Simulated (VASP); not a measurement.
# PbS: structure and properties in VASP, part 4 of 5

What structure does PbS take at this level, and what are its properties? The start is a computed cell from the Materials Project.

VASP 6.6.1; PBE with D3(BJ); plane waves and PAW (Pb_d, S).

So far, gap on the k-mesh (eV): step 2 (relaxing cell and atoms (PBE + D3(BJ))) 0.366; step 3 (second relaxation) 0.364; step 4 (single point with fields (PBE + D3(BJ))) 0.364; step 6 (total and projected DOS (PBE + D3(BJ))) 0.362.

**7. Field gradients at the nuclei (PBE + D3(BJ))**

Field gradients probe how far the charge around each nucleus departs from cubic symmetry; LASPH keeps the non-spherical terms inside the spheres.

The input, INCAR:

```
SYSTEM = PbS
PREC = Accurate
ENCUT = 400
EDIFF = 1E-07
NELM = 100
ISMEAR = 0
SIGMA = 0.05
LREAL = .FALSE.
ALGO = Normal
GGA = PE
IVDW = 12
NBANDS = 49
LORBIT = 11
LWAVE = .FALSE.
LCHARG = .FALSE.
KPAR = 4
LEFG = .TRUE.
LASPH = .TRUE.
```

The input, POSCAR:

```
PbS
1.0
    8.3750713098      0.0000000000      0.0000000000
    0.0000000000      4.1891968780      0.0000000000
    0.0000000000      0.0000000000      5.9483193259
Pb S
4 4
Direct
    0.1241360024      0.7500000000      0.7499548056
    0.6241360024      0.7500000000      0.7500451944
    0.8758639976      0.2500000000      0.2500451944
    0.3758639976      0.2500000000      0.2499548056
    0.8746943132      0.2500000000      0.7506121603
    0.3746943132      0.2500000000      0.7493878397
    0.1253056868      0.7500000000      0.2493878397
    0.6253056868      0.7500000000      0.2506121603
```

The input, KPOINTS:

```
Automatic mesh
0
Gamma
3 5 4
0 0 0
```

Potentials, in the order of the species: Pb_d and S (PBE family, release 64).

Command:

```
$ mpirun -np 4 vasp_std
```

The program printed:

```text
[... set-up lines as in an earlier step ...]
 entering main loop
       N       E                     dE             d eps       ncg     rms          rms(c)
DAV:   1     0.864295212103E+03    0.86430E+03   -0.31691E+04  1764   0.148E+03
DAV:   2     0.800491682048E+02   -0.78425E+03   -0.75577E+03  1862   0.436E+02
DAV:   3    -0.304652935964E+02   -0.11051E+03   -0.10589E+03  2319   0.192E+02
DAV:   4    -0.366738854468E+02   -0.62086E+01   -0.61332E+01  2175   0.474E+01
DAV:   5    -0.369339465125E+02   -0.26006E+00   -0.25974E+00  2294   0.879E+00    0.948E+00
DAV:   6    -0.349645301738E+02    0.19694E+01   -0.47498E+00  2338   0.106E+01    0.620E+00
DAV:   7    -0.350016791466E+02   -0.37149E-01   -0.10982E+00  2340   0.330E+00    0.366E+00
DAV:   8    -0.350213206205E+02   -0.19641E-01   -0.15711E-01  2339   0.295E+00    0.114E+00
DAV:   9    -0.350095876054E+02    0.11733E-01   -0.35648E-02  2412   0.136E+00    0.264E-01
DAV:  10    -0.350106068413E+02   -0.10192E-02   -0.51107E-03  2315   0.314E-01    0.203E-01
DAV:  11    -0.350107000823E+02   -0.93241E-04   -0.37550E-04  2266   0.167E-01    0.103E-02
DAV:  12    -0.350107020700E+02   -0.19877E-05   -0.33624E-05  2326   0.334E-02    0.478E-03
DAV:  13    -0.350107022934E+02   -0.22340E-06   -0.26323E-06  2292   0.937E-03    0.272E-03
DAV:  14    -0.350107022535E+02    0.39846E-07   -0.13999E-07  1452   0.365E-03
ion   1
     0.0000000    -0.0000000    -0.0000000     0.0095114    -0.0037510    -0.0041733
     0.0000688    -0.0000000    -0.0000000     0.0095114    -0.0037510    -0.0041733
     0.0000947    -0.0000000    -0.0000000     0.0095114    -0.0037510    -0.0041733
     0.0001304    -0.0000000    -0.0000000     0.0095114    -0.0037510    -0.0041733
     0.0001796    -0.0000000    -0.0000000     0.0095113    -0.0037510    -0.0041733

     0.0000000     0.0000000     0.0000000   -17.2398220    -0.3731097     0.7453585
     0.0000688     0.0000000     0.0000000   -17.2099472    -0.3727127     0.7438432
     0.0000947     0.0000000     0.0000000   -17.1960212    -0.3725354     0.7431287
     0.0001304     0.0000000     0.0000000   -17.1749894    -0.3722724     0.7420447
     0.0001796     0.0000000     0.0000000   -17.1433644    -0.3718843     0.7404071

ion   2
     0.0000000    -0.0000000    -0.0000000     0.0095114     0.0037510    -0.0041733
     0.0000688    -0.0000000    -0.0000000     0.0095114     0.0037510    -0.0041733
     0.0000947    -0.0000000    -0.0000000     0.0095114     0.0037510    -0.0041733
     0.0001304    -0.0000000    -0.0000000     0.0095114     0.0037510    -0.0041733
     0.0001796    -0.0000000    -0.0000000     0.0095113     0.0037510    -0.0041733

     0.0000000    -0.0000000     0.0000000   -17.2398220     0.3731097     0.7453585
     0.0000688    -0.0000000     0.0000000   -17.2099472     0.3727127     0.7438432
     0.0000947    -0.0000000     0.0000000   -17.1960212     0.3725354     0.7431287
     0.0001304    -0.0000000     0.0000000   -17.1749894     0.3722724     0.7420447
     0.0001796    -0.0000000     0.0000000   -17.1433644     0.3718843     0.7404071

ion   3
     0.0000000    -0.0000000    -0.0000000     0.0095114    -0.0037510    -0.0041733
     0.0000688    -0.0000000    -0.0000000     0.0095114    -0.0037510    -0.0041733
     0.0000947    -0.0000000    -0.0000000     0.0095114    -0.0037510    -0.0041733
     0.0001304    -0.0000000    -0.0000000     0.0095114    -0.0037510    -0.0041733
     0.0001796    -0.0000000    -0.0000000     0.0095113    -0.0037510    -0.0041733

     0.0000000     0.0000000     0.0000000   -17.2398220    -0.3731097     0.7453585
     0.0000688     0.0000000     0.0000000   -17.2099472    -0.3727127     0.7438432
     0.0000947     0.0000000     0.0000000   -17.1960212    -0.3725354     0.7431287
     0.0001304     0.0000000     0.0000000   -17.1749894    -0.3722724     0.7420447
     0.0001796     0.0000000     0.0000000   -17.1433644    -0.3718843     0.7404071

ion   4
     0.0000000    -0.0000000    -0.0000000     0.0095114     0.0037510    -0.0041733
     0.0000688    -0.0000000    -0.0000000     0.0095114     0.0037510    -0.0041733
     0.0000947    -0.0000000    -0.0000000     0.0095114     0.0037510    -0.0041733
     0.0001304    -0.0000000    -0.0000000     0.0095114     0.0037510    -0.0041733
     0.0001796    -0.0000000    -0.0000000     0.0095113     0.0037510    -0.0041733

     0.0000000    -0.0000000     0.0000000   -17.2398220     0.3731097     0.7453585
     0.0000688    -0.0000000     0.0000000   -17.2099472     0.3727127     0.7438432
     0.0000947    -0.0000000     0.0000000   -17.1960212     0.3725354     0.7431287
     0.0001304    -0.0000000     0.0000000   -17.1749894     0.3722724     0.7420447
     0.0001796    -0.0000000     0.0000000   -17.1433644     0.3718843     0.7404071

ion   5
     0.0000000    -0.0000000    -0.0000000     0.0599437     0.0020822     0.0110904
     0.0000369    -0.0000000    -0.0000000     0.0599437     0.0020822     0.0110904
     0.0000508    -0.0000000    -0.0000000     0.0599437     0.0020822     0.0110904
     0.0000700    -0.0000000    -0.0000000     0.0599437     0.0020822     0.0110904
     0.0000964    -0.0000000    -0.0000000     0.0599437     0.0020822     0.0110904

     0.0000000    -0.0000000    -0.0000000     1.0344273     0.0307797     0.1731286
     0.0000369    -0.0000000    -0.0000000     1.0344244     0.0307796     0.1731281
     0.0000508    -0.0000000    -0.0000000     1.0344225     0.0307795     0.1731278
     0.0000700    -0.0000000    -0.0000000     1.0344195     0.0307794     0.1731273
     0.0000964    -0.0000000    -0.0000000     1.0344146     0.0307793     0.1731265

ion   6
     0.0000000     0.0000000     0.0000000     0.0599437    -0.0020822     0.0110904
     0.0000369     0.0000000     0.0000000     0.0599437    -0.0020822     0.0110904
     0.0000508     0.0000000     0.0000000     0.0599437    -0.0020822     0.0110904
     0.0000700     0.0000000     0.0000000     0.0599437    -0.0020822     0.0110904
     0.0000964     0.0000000     0.0000000     0.0599437    -0.0020822     0.0110904

     0.0000000     0.0000000     0.0000000     1.0344273    -0.0307797     0.1731286
     0.0000369     0.0000000     0.0000000     1.0344244    -0.0307796     0.1731281
     0.0000508     0.0000000     0.0000000     1.0344225    -0.0307795     0.1731278
     0.0000700     0.0000000     0.0000000     1.0344195    -0.0307794     0.1731273
     0.0000964     0.0000000     0.0000000     1.0344146    -0.0307793     0.1731265

ion   7
     0.0000000    -0.0000000    -0.0000000     0.0599437     0.0020822     0.0110904
     0.0000369    -0.0000000    -0.0000000     0.0599437     0.0020822     0.0110904
     0.0000508    -0.0000000    -0.0000000     0.0599437     0.0020822     0.0110904
     0.0000700    -0.0000000    -0.0000000     0.0599437     0.0020822     0.0110904
     0.0000964    -0.0000000    -0.0000000     0.0599437     0.0020822     0.0110904

     0.0000000    -0.0000000    -0.0000000     1.0344273     0.0307797     0.1731286
     0.0000369    -0.0000000    -0.0000000     1.0344244     0.0307796     0.1731281
     0.0000508    -0.0000000    -0.0000000     1.0344225     0.0307795     0.1731278
     0.0000700    -0.0000000    -0.0000000     1.0344195     0.0307794     0.1731273
     0.0000964    -0.0000000    -0.0000000     1.0344146     0.0307793     0.1731265

ion   8
     0.0000000     0.0000000     0.0000000     0.0599437    -0.0020822     0.0110904
     0.0000369     0.0000000     0.0000000     0.0599437    -0.0020822     0.0110904
     0.0000508     0.0000000     0.0000000     0.0599437    -0.0020822     0.0110904
     0.0000700     0.0000000     0.0000000     0.0599437    -0.0020822     0.0110904
     0.0000964     0.0000000     0.0000000     0.0599437    -0.0020822     0.0110904

     0.0000000     0.0000000     0.0000000     1.0344273    -0.0307797     0.1731286
     0.0000369     0.0000000     0.0000000     1.0344244    -0.0307796     0.1731281
     0.0000508     0.0000000     0.0000000     1.0344225    -0.0307795     0.1731278
     0.0000700     0.0000000     0.0000000     1.0344195    -0.0307794     0.1731273
     0.0000964     0.0000000     0.0000000     1.0344146    -0.0307793     0.1731265

   1 F= -.37788134E+02 E0= -.37788134E+02  d E =-.338620E-08
```

The job ended after 16 s (4 MPI ranks of Intel Xeon 6975P-C (Granite Rapids), shared host; peak memory 1.2 GiB).

From OUTCAR (step 7):

```text
   NELECT =      80.0000    total number of electrons

 E-fermi :   6.0037

 k-point     1 :       0.0000    0.0000    0.0000
  band No.  band energies     occupation
    ...
     36       3.6713      2.00000
     37       3.9228      2.00000
     38       3.9293      2.00000
     39       5.0314      2.00000
     40       5.0493      2.00000
     41       7.2506      0.00000
     42       7.2570      0.00000
     43       8.2579      0.00000
     44       8.2620      0.00000
     45       9.6959      0.00000
    ...

 Edisp (eV)   -2.77743

  Total       0.02050     0.01524     0.02060     0.00000     0.00000     0.00000
  in kB       0.15739     0.11701     0.15817     0.00000     0.00000     0.00000
  external pressure =        0.14 kB  Pullay stress =        0.00 kB

 POSITION                                       TOTAL-FORCE (eV/Angst)
 -----------------------------------------------------------------------------------
      1.03965      3.14190      4.46097         0.009195     -0.000000     -0.001545
      5.22718      3.14190      4.46151         0.009195      0.000000      0.001545
      7.33542      1.04730      1.48735        -0.009195      0.000000      0.001545
      3.14789      1.04730      1.48681        -0.009195      0.000000     -0.001545
      7.32563      1.04730      4.46488        -0.000961      0.000000     -0.005512
      3.13809      1.04730      4.45760        -0.000961     -0.000000      0.005512
      1.04944      3.14190      1.48344         0.000961     -0.000000      0.005512
      5.23698      3.14190      1.49072         0.000961      0.000000     -0.005512
 -----------------------------------------------------------------------------------
    total drift:                               -0.000000      0.000000      0.000000

  FREE ENERGIE OF THE ION-ELECTRON SYSTEM (eV)
  ---------------------------------------------------
  free  energy   TOTEN  =       -37.7881338000 eV

  energy  without entropy=      -37.7881337966  energy(sigma->0) =      -37.78813380

 Electric field gradients after diagonalization (V/A^2)
 (convention: |V_zz| > |V_xx| > |V_yy|)
----------------------------------------------------------------------
 ion       V_xx      V_yy      V_zz     asymmetry (V_yy - V_xx)/ V_zz
----------------------------------------------------------------------
   1     -11.691   -10.059    21.751       0.075
   2     -11.691   -10.059    21.751       0.075
   3     -11.691   -10.059    21.751       0.075
   4     -11.691   -10.059    21.751       0.075
   5       0.860     0.497    -1.357       0.268
   6       0.860     0.497    -1.357       0.268
   7       0.860     0.497    -1.357       0.268
   8       0.860     0.497    -1.357       0.268
----------------------------------------------------------------------

[... 13 parts as in an earlier step ...]

[... 4 further parts left out ...]
```

Numbers from this step:

```yaml
bands: 49
irreducible_k_points: 18
free_energy_toten: -37.79 eV
fermi_energy: 6.004 eV
pressure: 0.01442 GPa
valence_top_at_k: 0, 0, 0.5
gap_on_the_k_mesh: 0.3637 eV
least_direct_gap_on_the_k_mesh: 0.3637 eV
```

Electric field gradients, by row:

```csv
atom,Vxx (V/Å²),Vyy (V/Å²),Vzz (V/Å²),asymmetry
Pb1,-11.69,-10.06,21.75,0.075
Pb2,-11.69,-10.06,21.75,0.075
Pb3,-11.69,-10.06,21.75,0.075
Pb4,-11.69,-10.06,21.75,0.075
S5,0.86,0.497,-1.357,0.268
S6,0.86,0.497,-1.357,0.268
S7,0.86,0.497,-1.357,0.268
S8,0.86,0.497,-1.357,0.268
```

The largest gradient, 21.75 V/Å², sits on Pb1 and like sites; the stable nuclei of Pb have no quadrupole moment in their ground state, so NMR and NQR don't see it.

**8. Independent-particle dielectric function (PBE + D3(BJ))**

LOPTICS sums transitions from filled to empty bands. The mesh is finer than in the run before. NBANDS is raised for it.

The input, INCAR:

```
SYSTEM = PbS
PREC = Accurate
ENCUT = 400
EDIFF = 1E-06
NELM = 100
ISMEAR = 0
SIGMA = 0.05
LREAL = .FALSE.
ALGO = Normal
GGA = PE
IVDW = 12
NBANDS = 104
LORBIT = 11
LWAVE = .FALSE.
LCHARG = .FALSE.
KPAR = 4
LOPTICS = .TRUE.
NEDOS = 1500
CSHIFT = 0.1
```

POSCAR is that of step 7.

The input, KPOINTS:

```
Automatic mesh
0
Gamma
4 8 6
0 0 0
```

Command:

```
$ mpirun -np 4 vasp_std
```

The program printed:

```text
[... set-up lines as in an earlier step ...]
 entering main loop
       N       E                     dE             d eps       ncg     rms          rms(c)
DAV:   1     0.865107397240E+03    0.86511E+03   -0.25419E+04 12496   0.697E+02
DAV:   2     0.904598185899E+02   -0.77465E+03   -0.70558E+03 12544   0.231E+02
DAV:   3    -0.302270657666E+02   -0.12069E+03   -0.11449E+03 14144   0.102E+02
DAV:   4    -0.367203015204E+02   -0.64932E+01   -0.64391E+01 16056   0.247E+01
DAV:   5    -0.369436755071E+02   -0.22337E+00   -0.22327E+00 16232   0.472E+00    0.958E+00
DAV:   6    -0.349848635289E+02    0.19588E+01   -0.61297E-01 19376   0.523E+00    0.572E+00
DAV:   7    -0.350120213115E+02   -0.27158E-01   -0.68937E-01 16560   0.159E+00    0.379E+00
DAV:   8    -0.350427882221E+02   -0.30767E-01   -0.88801E-02 16912   0.167E+00    0.282E+00
DAV:   9    -0.350189316130E+02    0.23857E-01   -0.18583E-02 17280   0.100E+00    0.195E-01
DAV:  10    -0.350203226616E+02   -0.13910E-02   -0.46170E-03 14928   0.146E-01    0.457E-01
DAV:  11    -0.350203821263E+02   -0.59465E-04   -0.32700E-04 15040   0.690E-02    0.662E-02
DAV:  12    -0.350203786933E+02    0.34330E-05   -0.24975E-05 17616   0.212E-02    0.106E-02
DAV:  13    -0.350203799881E+02   -0.12948E-05   -0.59504E-06 13000   0.693E-03    0.180E-03
DAV:  14    -0.350203801055E+02   -0.11738E-06   -0.28589E-07 10704   0.252E-03
   1 F= -.37797812E+02 E0= -.37797812E+02  d E =-.216144E-08
 optical routines
 imaginary and real dielectric function
 recalculating local potential from charge density
 direction            1
 direction            2
 direction            3
```

Wall time 88 s (4 MPI ranks); peak memory 5.1 GiB; 5.8 min of CPU time.

Parts of OUTCAR (step 8):

```text
   k-points           NKPTS =     60   k-points in BZ     NKDIM =     60   number of bands    NBANDS=    104

   NELECT =      80.0000    total number of electrons

 E-fermi :   6.0051

 k-point     1 :       0.0000    0.0000    0.0000
  band No.  band energies     occupation
    ...
     36       3.6724      2.00000
     37       3.9235      2.00000
     38       3.9300      2.00000
     39       5.0320      2.00000
     40       5.0499      2.00000
     41       7.2507      0.00000
     42       7.2571      0.00000
     43       8.2577      0.00000
     44       8.2617      0.00000
     45       9.6966      0.00000
    ...

 Edisp (eV)   -2.77743

  Total       0.25999     0.24094    -0.42820     0.00000     0.00000     0.00000
  in kB       1.99593     1.84972    -3.28730     0.00000     0.00000     0.00000
  external pressure =        0.19 kB  Pullay stress =        0.00 kB

 POSITION                                       TOTAL-FORCE (eV/Angst)
 -----------------------------------------------------------------------------------
      1.03965      3.14190      4.46097         0.009761      0.000000     -0.001636
      5.22718      3.14190      4.46151         0.009761      0.000000      0.001636
      7.33542      1.04730      1.48735        -0.009761     -0.000000      0.001636
      3.14789      1.04730      1.48681        -0.009761      0.000000     -0.001636
      7.32563      1.04730      4.46488        -0.000506      0.000000     -0.005394
      3.13809      1.04730      4.45760        -0.000506     -0.000000      0.005394
      1.04944      3.14190      1.48344         0.000506      0.000000      0.005394
      5.23698      3.14190      1.49072         0.000506      0.000000     -0.005394
 -----------------------------------------------------------------------------------
    total drift:                               -0.000000      0.000000      0.000000

  FREE ENERGIE OF THE ION-ELECTRON SYSTEM (eV)
  ---------------------------------------------------
  free  energy   TOTEN  =       -37.7978116520 eV

  energy  without entropy=      -37.7978116498  energy(sigma->0) =      -37.79781165

 plasma frequency squared (from intraband transitions) (eV^2)
  --------------------------------------------------------------------------------------
       0.000       0.000       0.000
       0.000       0.000      -0.000
       0.000      -0.000       0.000

[... 10 parts as in an earlier step ...]

[... 6 further parts left out ...]
```

With so small a gap the low-energy part of the spectrum hangs on the few k-points near the gap and is not converged. These are independent-particle spectra without excitons or local fields, and fine structure depends on the mesh and on CSHIFT.

Numbers from this step:

```
bands                          : 104
irreducible k-points           : 60
free energy (TOTEN)            : -37.80 eV
Fermi energy                   : 6.005 eV
pressure                       : 0.01861 GPa
valence top at k               : 0, 0.5, 0.5
gap on the k-mesh              : 0.3617 eV
least direct gap on the k-mesh : 0.3635 eV
```

The imaginary dielectric function has structure finer than the step of the table below, so its rows give means over 1 eV, whole bins alone (the curve runs from 0 to 25.0 eV). Peaks (eV: height): xx 0.4: 7.89, 3.0: 41.2; zz 0.4: 7.94, 1.6: 15.0, 2.9: 34.9, 3.3: 32.7.

The imaginary dielectric function by photon energy; means over each step:

```csv
photon energy (eV),xx,zz
1,2.77,4.10
2,12.1,10.1
3,28.0,29.4
4,12.3,12.2
5,5.76,5.88
6,3.46,3.42
7,3.15,2.99
8,2.88,2.92
9,3.09,3.02
10,2.18,2.46
11,2.00,1.89
12,1.46,1.62
13,0.964,0.906
14,0.585,0.587
15,0.433,0.425
16,0.341,0.361
17,0.301,0.295
18,0.432,0.450
19,0.647,0.637
20,0.533,0.544
21,0.597,0.590
22,0.281,0.284
23,0.190,0.194
24,0.148,0.159
```

Real dielectric function against photon energy:

```csv
photon energy (eV),xx,zz
0,21.1,21.6
1,19.8,20.7
2,25.6,19.1
3,6.71,2.77
4,-2.32,-6.39
5,-5.86,-5.79
6,-1.94,-2.32
7,-0.942,0.0770
8,-0.404,-0.0426
9,-0.256,-0.690
10,-0.927,-1.10
11,-0.970,-1.17
12,-0.993,-0.958
13,-1.01,-1.03
14,-0.465,-0.457
15,-0.157,-0.163
16,0.0590,-0.00785
17,0.241,0.220
18,0.560,0.595
19,0.408,0.410
20,0.375,0.381
21,0.233,0.303
22,0.189,0.169
23,0.354,0.355
24,0.406,0.395
```

The mean of ε2 over directions passes 5 % of its top at 0.19 eV, against a least direct gap of 0.36 eV on this mesh; what lies under the gap is the tail of the broadening by CSHIFT.

(Continued in part 5 of 5.)

[Lines on the potential files, build, host, timing and source positions are cut from VASP's logs without a mark.]

[Logs are printed without paths, hosts, clocks, repeated set-up lines and the standing remarks that a program may print on its own settings, such as how far it seeks lower states.]

[Hosts, paths, dates, database ids (printed as entryN), source tags and the programs' standing remarks are cut or masked in the printed files.]

[A measured line is paired with the nearest computed mode of its activity, which favours agreement.]

[In band tables of VASP the shares of atoms and orbitals are scaled to a sum of 1 inside the atoms' spheres.]
